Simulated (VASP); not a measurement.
# Sr2CuCN2O2: single point with PBE

Sr2CuCN2O2:

```
CELL_PARAMETERS angstrom
3.83745 0.00000 0.00000
0.00000 3.83745 0.00000
0.00000 0.00000 8.17845
ATOMIC_POSITIONS crystal
Sr 0.49313 0.49450 0.28308
Sr 0.49105 0.50554 0.70773
Cu 0.99820 0.99821 0.50164
O 0.49854 0.99526 0.50150
O 0.00343 0.50555 0.50233
N 0.99599 0.00415 0.14839
N 0.99766 0.99823 0.85121
C 0.00151 0.99855 0.00721
```

The cell comes from a database or a generator and needn't be the stable form of this composition.

The cell isn't the ideal one: atoms moved at random, drawn with an rms of 0.05 Å.

```yaml
Program: VASP 6.6.1
Task: single point
Functional: PBE
Potentials_or_basis: VASP PAW PBE potentials, release 64 (Sr_sv, Cu, O, N, C)
Cutoff: 520 eV
k_mesh: 7 × 7 × 4
Occupations: fermi-dirac, width 0.05 eV
Spin: no spin polarisation
```

- Pressure: 4.0 GPa
- Largest force: 10.181 eV/Å
- Band gap on the k mesh: none (metal or under the smearing width)

Forces in eV/Å, atoms in the order of the input:
```
Sr    0.066   0.044   0.403
Sr    0.125  -0.091   0.563
Cu   -0.015   0.438   0.011
O     0.006   0.175  -0.378
O    -0.168  -0.569  -0.392
N    -0.033   0.084   8.651
N     0.135  -0.067   1.322
C    -0.116  -0.014 -10.180
```

Stress tensor (GPa, compression positive):
```
 0.55  0.00 -0.14
 0.00  0.59  0.00
-0.14  0.00 10.75
```

Levels at points of the mesh, in eV from the Fermi level:
```csv
k point,band 25,band 26,band 27,band 28,band 29,band 30,band 31,band 32,band 33,band 34
"(0.00, 0.00, 0.00)",-1.98,-1.84,-1.81,-1.12,-1.12,1.75,3.17,3.41,5.08,5.55
"(0.00, 0.00, 0.50)",-2.00,-1.91,-1.86,-1.05,-1.05,2.03,3.41,3.60,4.75,4.98
```

Run time: 10 min on 1 thread of Intel(R) Xeon(R) Platinum 8259CL CPU @ 2.50GHz (Skylake/Cascade Lake), with other jobs on the host, peak memory 0.56 GiB.

Caveat: the standard files for N, O and F lose accuracy on very short bonds; an odd number of electrons without spin polarisation forces a metal; a magnetic or distorted state may lie lower; the run has no spin polarisation; semilocal functionals often make such compounds metallic where correlation or magnetic order opens a gap, which also shifts bond lengths.
